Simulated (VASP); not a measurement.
# CsK3 (Pm-3m) in VASP: single point with PBEsol+D4

Aim: the single point of CsK3 with PBEsol+D4.

Program: VASP 6.6.1. These are calculated values, not measurements. Logs are shortened: lines on timing, memory, paths and dates and some standing lists are left out, and cuts for length are marked.

## (1) The cell of the first run

The structure is cubic, space group Pm-3m (No. 221). The conventional cell has a = 7.034 Å, b = 7.034 Å, c = 7.034 Å, α = 90.00°, β = 90.00°, γ = 90.00°.

## (2) Single point, PBEsol+D4

File INCAR:

```
PREC = Accurate
ENCUT = 520
EDIFF = 1E-6
ISMEAR = -1
SIGMA = 0.1
LREAL = False
LASPH = True
NELM = 60
ALGO = Normal
ISIF = 2
LWAVE = False
LCHARG = True
GGA = PS
IVDW = 13
LELF = True
LVHAR = True
NBANDS = 26
```

File KPOINTS:

```
Automatic mesh
0
Gamma
  4 4 4
```

File POSCAR:

```
CsK3
1.0
    7.0342940000      0.0000000000      0.0000000000
    0.0000000000      7.0342940000      0.0000000000
    0.0000000000      0.0000000000      7.0342940000
K Cs
3 1
Direct
    0.0000000000      0.5000000000      0.5000000000
    0.5000000000      0.0000000000      0.5000000000
    0.5000000000      0.5000000000      0.0000000000
    0.0000000000      0.0000000000      0.0000000000
```

Potentials or basis: VASP PAW PBE potentials, release 64 (K_sv, Cs_sv).

Started as:

```sh
$ cat potpaw_PBE.64/K_sv/POTCAR potpaw_PBE.64/Cs_sv/POTCAR > POTCAR
$ mpirun -np 1 vasp_std > vasp.out
```

OUTCAR:

```text
PREC = Accurate
   ENCUT = 520
   EDIFF = 1E-6
   ISMEAR = -1
   LREAL = False
   LASPH = True
   NELM = 60
   ISIF = 2
   GGA = PS
   IVDW = 13

 ion  position               nearest neighbor table
   1  0.000  0.500  0.500-
   2  0.500  0.000  0.500-
   3  0.500  0.500  0.000-
   4  0.000  0.000  0.000-

  LATTYP: Found a simple cubic cell.
 ALAT       =     7.0342940000

  Lattice vectors:

 A1 = (   7.0342940000,   0.0000000000,   0.0000000000)
 A2 = (   0.0000000000,   7.0342940000,   0.0000000000)
 A3 = (   0.0000000000,   0.0000000000,   7.0342940000)

Analysis of symmetry for initial positions (statically):
=====================================================================
 Subroutine PRICEL returns:
 Original cell was already a primitive cell.

 Routine SETGRP: Setting up the symmetry group for a
 simple cubic supercell.

 Subroutine GETGRP returns: Found 48 space group operations
 (whereof 48 operations were pure point group operations)
 out of a pool of 48 trial point group operations.

The static configuration has the point symmetry O_h .

Analysis of symmetry for dynamics (positions and initial velocities):
=====================================================================
 Subroutine PRICEL returns:
 Original cell was already a primitive cell.

 Routine SETGRP: Setting up the symmetry group for a
 simple cubic supercell.

 Subroutine GETGRP returns: Found 48 space group operations
 (whereof 48 operations were pure point group operations)
 out of a pool of 48 trial point group operations.

The dynamic configuration has the point symmetry O_h .

 Subroutine INISYM returns: Found 48 space group operations
 (whereof 48 operations are pure point group operations),
 and found     1 'primitive' translations

----------------------------------------------------------------------------------------

                                     Primitive cell

  volume of cell :     348.0660

  direct lattice vectors                    reciprocal lattice vectors
     7.034294000  0.000000000  0.000000000     0.142160677  0.000000000  0.000000000
     0.000000000  7.034294000  0.000000000     0.000000000  0.142160677  0.000000000
     0.000000000  0.000000000  7.034294000     0.000000000  0.000000000  0.142160677

  length of vectors
     7.034294000  7.034294000  7.034294000     0.142160677  0.142160677  0.142160677

  position of ions in fractional coordinates (direct lattice)
     0.000000000  0.500000000  0.500000000
     0.500000000  0.000000000  0.500000000
     0.500000000  0.500000000  0.000000000
     0.000000000  0.000000000  0.000000000

  ion indices of the primitive-cell ions
   primitive index   ion index
                 1           1
                 2           2
                 3           3
                 4           4

----------------------------------------------------------------------------------------

 KPOINTS: Automatic mesh

Automatic generation of k-mesh.
 Grid dimensions read from file:
 generate k-points for:    4    4    4

 Generating k-lattice:

  Cartesian coordinates                     Fractional coordinates (reciprocal lattice)
     0.035540169  0.000000000  0.000000000     0.250000000  0.000000000  0.000000000
     0.000000000  0.035540169  0.000000000     0.000000000  0.250000000  0.000000000
     0.000000000  0.000000000  0.035540169     0.000000000  0.000000000  0.250000000

  Length of vectors
     0.035540169  0.035540169  0.035540169

  Shift w.r.t. Gamma in fractional coordinates (k-lattice)
     0.000000000  0.000000000  0.000000000

 Subroutine IBZKPT returns following result:
 ===========================================

 Found     10 irreducible k-points:

 Following reciprocal coordinates:
            Coordinates               Weight
  0.000000  0.000000  0.000000      1.000000
  0.250000  0.000000  0.000000      6.000000
  0.500000  0.000000  0.000000      3.000000
  0.250000  0.250000  0.000000     12.000000
  0.500000  0.250000  0.000000     12.000000
  0.500000  0.500000  0.000000      3.000000
  0.250000  0.250000  0.250000      8.000000
  0.500000  0.250000  0.250000     12.000000
  0.500000  0.500000  0.250000      6.000000
  0.500000  0.500000  0.500000      1.000000
   k-points           NKPTS =     10   k-points in BZ     NKDIM =     10   number of bands    NBANDS=     26
   number of dos      NEDOS =    301   number of ions     NIONS =      4
   total plane-waves  NPLWV = 157464
   dimension x,y,z NGX =    54 NGY =   54 NGZ =   54
   dimension x,y,z NGXF=   108 NGYF=  108 NGZF=  108
   ions per type =               3   1
   NGX,Y,Z   is equivalent  to a cutoff of  12.76, 12.76, 12.76 a.u.
   NGXF,Y,Z  is equivalent  to a cutoff of  25.52, 25.52, 25.52 a.u.
 SYSTEM =  unknown system
   PREC   = accura    normal or accurate (medium, high low for compatibility)
   ISTART =      0    job   : 0-new  1-cont  2-samecut
   ICHARG =      2    charge: 1-file 2-atom 10-const
   ISPIN  =      1    spin polarized calculation?
   LNONCOLLINEAR =      F non collinear calculations
   LSORBIT =      F    spin-orbit coupling
   LASPH  =      T    aspherical Exc in radial PAW
   ENCUT  =  520.0 eV  38.22 Ry    6.18 a.u.  13.08 13.08 13.08*2*pi/ulx,y,z
   NELM   =     60;   NELMIN=  2; NELMDL= -5     # of ELM steps
   EDIFF  = 0.1E-05   stopping-criterion for ELM
   LREAL  =      F    real-space projection
   EDIFFG = 0.1E-04   stopping-criterion for IOM
   NSW    =      0    number of steps for IOM
   IBRION =     -1    ionic relax: 0-MD 1-quasi-New 2-CG
   NFREE  =      0    steps in history (QN), initial steepest desc. (CG)
   ISIF   =      2    stress and relaxation
   ISYM   =      2    0-nonsym 1-usesym 2-fastsym
   POTIM  = 0.5000    time-step for ionic-motion
   TEBEG  =    0.0;   TEEND  =   0.0 temperature during run
   PSTRESS=    0.0 pullay stress
   NELECT =      36.0000    total number of electrons
   NUPDOWN=      -1.0000    fix difference up-down
   EMIN   =  10.00;   EMAX   =-10.00  energy-range for DOS
   EFERMI =   0.00;   METHOD = LEGACY
   ISMEAR =    -1;   SIGMA  =   0.10  broadening in eV -4-tet -1-fermi 0-gaus
   EFERMI_NEDOS =   21; number of points for ismear=-14 and -15
   IALGO  =     38    algorithm
   IMIX   =      4    mixing-type and parameters
     AMIX     =   0.40;   BMIX     =  1.00
     AMIX_MAG =   1.60;   BMIX_MAG =  1.00
  volume/ion in A,a.u.               =      87.02       587.22
  Fermi-wavevector in a.u.,A,eV,Ry     =   0.768461  1.452181  8.034679  0.590532
  Thomas-Fermi vector in A             =   1.869239
   LORBIT       =      0    0 simple, 1 ext, 2 COOP (PROOUT), +10 PAW based schemes
   GGA     = PS    functional components
   LHFCALC =     F    Hartree Fock is set to
   AEXX    =    0.0000 exact exchange contribution
   IVDW    =    13    specifies the selected vdW correction
   LEPSILON=     F    determine dielectric tensor
   LRPA    =     F    only Hartree local field effects (RPA)
 non-spin polarized calculation
  energy-cutoff  :      520.00
  volume of cell :      348.07
 maximum number of plane-waves:      9448
 NGX is ok and might be reduce to    54
   NGX = 27   NGY = 27   NGZ = 27

 number of electron      35.9999996 magnetization

 Free energy of the ion-electron system (eV)
  ---------------------------------------------------
  ext. energy  EPLUGINS =         0.00000000
  ---------------------------------------------------
  free energy    TOTEN  =        -4.31981094 eV

  energy without entropy =       -4.17749383  energy(sigma->0) =       -4.24865238

 E-fermi :  -0.0731     XC(G=0):  -5.5385

 val. band max:       -0.2000781582   @ k =   0.5000   0.5000   0.2500
 cond. band min:      -0.0583177932   @ k =   0.5000   0.5000   0.2500
 fundamental gap:      0.1417603650
 Fermi energy:        -0.0731046250

 k-point     1 :       0.0000    0.0000    0.0000
  band No.  band energies     occupation
      1     -32.1716      2.00000
      2     -32.1700      2.00000
      3     -32.1700      2.00000
      4     -23.7464      2.00000
      5     -15.7222      2.00000
      6     -15.7222      2.00000
[... 18 lines left out ...]
     25       1.7778      0.00000
     26       1.7778      0.00000

 k-point     2 :       0.2500    0.0000    0.0000
  band No.  band energies     occupation
      1     -32.1714      2.00000
      2     -32.1702      2.00000
      3     -32.1700      2.00000
      4     -23.7463      2.00000
      5     -15.7204      2.00000
      6     -15.7204      2.00000
[... 18 lines left out ...]
     25       1.9151      0.00000
     26       2.0808      0.00000

 k-point     3 :       0.5000    0.0000    0.0000
  band No.  band energies     occupation
      1     -32.1710      2.00000
      2     -32.1705      2.00000
      3     -32.1700      2.00000
      4     -23.7463      2.00000
      5     -15.7177      2.00000
      6     -15.7177      2.00000
[... 18 lines left out ...]
     25       2.1485      0.00000
     26       2.3235      0.00000

 k-point     4 :       0.2500    0.2500    0.0000
  band No.  band energies     occupation
      1     -32.1712      2.00000
      2     -32.1702      2.00000
      3     -32.1701      2.00000
      4     -23.7463      2.00000
      5     -15.7217      2.00000
      6     -15.7186      2.00000
[... 18 lines left out ...]
     25       2.0790      0.00000
     26       2.1813      0.00000
[... 90 lines left out ...]
      1     -32.1708      2.00000
      2     -32.1705      2.00000
      3     -32.1702      2.00000
      4     -23.7463      2.00000
      5     -15.7219      2.00000
      6     -15.7210      2.00000
[... 18 lines left out ...]
     25       2.3858      0.00000
     26       2.4767      0.00000

 k-point     9 :       0.5000    0.5000    0.2500
  band No.  band energies     occupation
      1     -32.1705      2.00000
      2     -32.1705      2.00000
      3     -32.1705      2.00000
      4     -23.7463      2.00000
      5     -15.7246      2.00000
      6     -15.7215      2.00000
[... 18 lines left out ...]
     25       2.7229      0.00000
     26       2.9511      0.00000

 k-point    10 :       0.5000    0.5000    0.5000
  band No.  band energies     occupation
      1     -32.1705      2.00000
      2     -32.1705      2.00000
      3     -32.1705      2.00000
      4     -23.7463      2.00000
      5     -15.7247      2.00000
      6     -15.7247      2.00000
[... 18 lines left out ...]
     25       2.8912      0.00000
     26       2.8912      0.00000

------------------------ aborting loop because EDIFF is reached ----------------------------------------

  DFT-D4 for vdW energy calculation

  Edisp (eV):   -0.12010

  FORCE on cell =-STRESS in cart. coord.  units (eV):
  Direction    XX          YY          ZZ          XY          YZ          ZX
  --------------------------------------------------------------------------------------
  -------------------------------------------------------------------------------------
  Total       0.34826     0.34826     0.34826    -0.00000     0.00000    -0.00000
  in kB       1.60309     1.60309     1.60309    -0.00000     0.00000    -0.00000
  external pressure =        1.60 kB  Pullay stress =        0.00 kB

 VOLUME and BASIS-vectors are now :
 -----------------------------------------------------------------------------
  energy-cutoff  :      520.00
  volume of cell :      348.07
      direct lattice vectors                 reciprocal lattice vectors
     7.034294000  0.000000000  0.000000000     0.142160677  0.000000000  0.000000000
     0.000000000  7.034294000  0.000000000     0.000000000  0.142160677  0.000000000
     0.000000000  0.000000000  7.034294000     0.000000000  0.000000000  0.142160677

 POSITION                                       TOTAL-FORCE (eV/Angst)
 -----------------------------------------------------------------------------------
      0.00000      3.51715      3.51715         0.000000      0.000000      0.000000
      3.51715      0.00000      3.51715         0.000000      0.000000      0.000000
      3.51715      3.51715      0.00000         0.000000      0.000000      0.000000
      0.00000      0.00000      0.00000         0.000000      0.000000      0.000000
 -----------------------------------------------------------------------------------
    total drift:                                0.000000      0.000000      0.000000

  FREE ENERGIE OF THE ION-ELECTRON SYSTEM (eV)
  ---------------------------------------------------
  free  energy   TOTEN  =        -4.4399083572 eV

  energy  without entropy=       -4.2975912506  energy(sigma->0) =       -4.36874980
```

Run time: 2.4 min. Hardware: 1 thread of Intel Xeon Platinum 8259CL at 2.50GHz (Skylake/Cascade Lake), shared host; peak memory 0.43 GiB.

What came out:

| Quantity | Value |
| --- | --- |
| Free energy | -4.4399 eV |
| Pressure | 0.2 GPa |
| Band gap on the k mesh | zero (bands 18 and 19 overlap by 0.76 eV) |
| Dispersion energy per atom | -0.030 eV |

Caveat: the PAW data sets were made with another functional, which shifts forces and pressure a little; spin-orbit coupling is left out, which moves the levels of the heavy elements.

The gap in the log of VASP goes by the Fermi energy; the results here count the filled bands.